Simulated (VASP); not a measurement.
## Ti2O3 (Tistarite): pressure against volume scale, fitted and tested on a withheld row

The database entry behind the starting cell differs from later determinations by our own check (about 0.2 % off), so it need not match the best structure at ambient conditions.

System: Ti2O3 (Tistarite), 4 Ti and 6 O in the cell, space group R-3c. From the study “Ti2O3 (Tistarite) with r2SCAN: from relaxation to properties”.

Method: r2SCAN, no spin polarisation; plane waves and PAW (Ti_sv, O) (VASP 6.6.1). Settings shared by all rows: PAW datasets (Ti_sv, O), PAW release PBE 64, 5×5×5 k-mesh, ENCUT 520 eV, ISMEAR 0, SIGMA 0.05 eV. The k-sampling is coarse for a metal, so the Fermi level, pressures and the shape of the cell carry errors. Magnetism was not tested. No search among competing phases was made, and a listed structure need not be the one stable at ambient conditions. All values are for a static lattice at zero temperature.

Computed values, one withheld:

```csv
volume scale,pressure (GPa)
0.94,16.77
0.96,10.56
0.98,4.96
1,-0.08
1.02,-4.61
1.04,-8.69
1.06,?
```

**Question.** Choose a law, fit it, and give the withheld pressure (volume scale = 1.06).

**Law.** The bulk modulus is B = −dP/d ln V, and it changes with volume, so the pressure is fitted as a parabola in u = ln(V/1). In symbols, P = c0 + c1 u + c2 u², with pressure in GPa.

**Fit.** Least squares on 6 rows gives c0 = -0.087936, c1 = -239.679 and c2 = 526.927.

```csv
volume scale,u,computed,fit,computed − fit
0.94,-0.061875,16.77,16.760,0.010
0.96,-0.040822,10.56,10.574,-0.014
0.98,-0.020203,4.96,4.969,-0.009
1,0,-0.08,-0.088,0.008
1.02,0.019803,-4.61,-4.628,0.018
1.04,0.039221,-8.69,-8.678,-0.012
```

At V = 1, where u = 0, the slope gives B = −dP/d ln V = 240 GPa. The fit crosses zero pressure at u = -3.7e-4, V = 0.9996.

Shape and fractional positions are held, so this modulus can lie above that of a cell free to relax.

**Prediction.** At volume scale = 1.06, u = 0.058269, so the law predicts -12.265 GPa. The computed value is -12.37 GPa, 0.105 below the prediction (0.9 % of it). The row lies beyond the fitted rows, so this is an extrapolation. The miss is 8.5 times the rms residual of the fit, 0.012.

Measured cost of this study's runs, whether or not they are used above (VASP, SCF, r2SCAN, Ti2O3, 10 atoms, k-mesh 5×5×5, cutoff 520 eV): 7 runs, 46 to 61 s each, on 8 MPI ranks of Intel Xeon 6975P-C (Granite Rapids), shared host.

[Lines on the potential files, build, host, timing and source positions are cut from VASP's logs without a mark.]

[Logs are printed without paths, hosts, clocks, repeated set-up lines and the standing remarks that a program may print on its own settings, such as how far it seeks lower states.]

[Hosts, paths, dates, database ids (printed as entryN), source tags and the programs' standing remarks are cut or masked in the printed files.]

[A measured line is paired with the nearest computed mode of its activity, which favours agreement.]

[In band tables of VASP the shares of atoms and orbitals are scaled to a sum of 1 inside the atoms' spheres.]
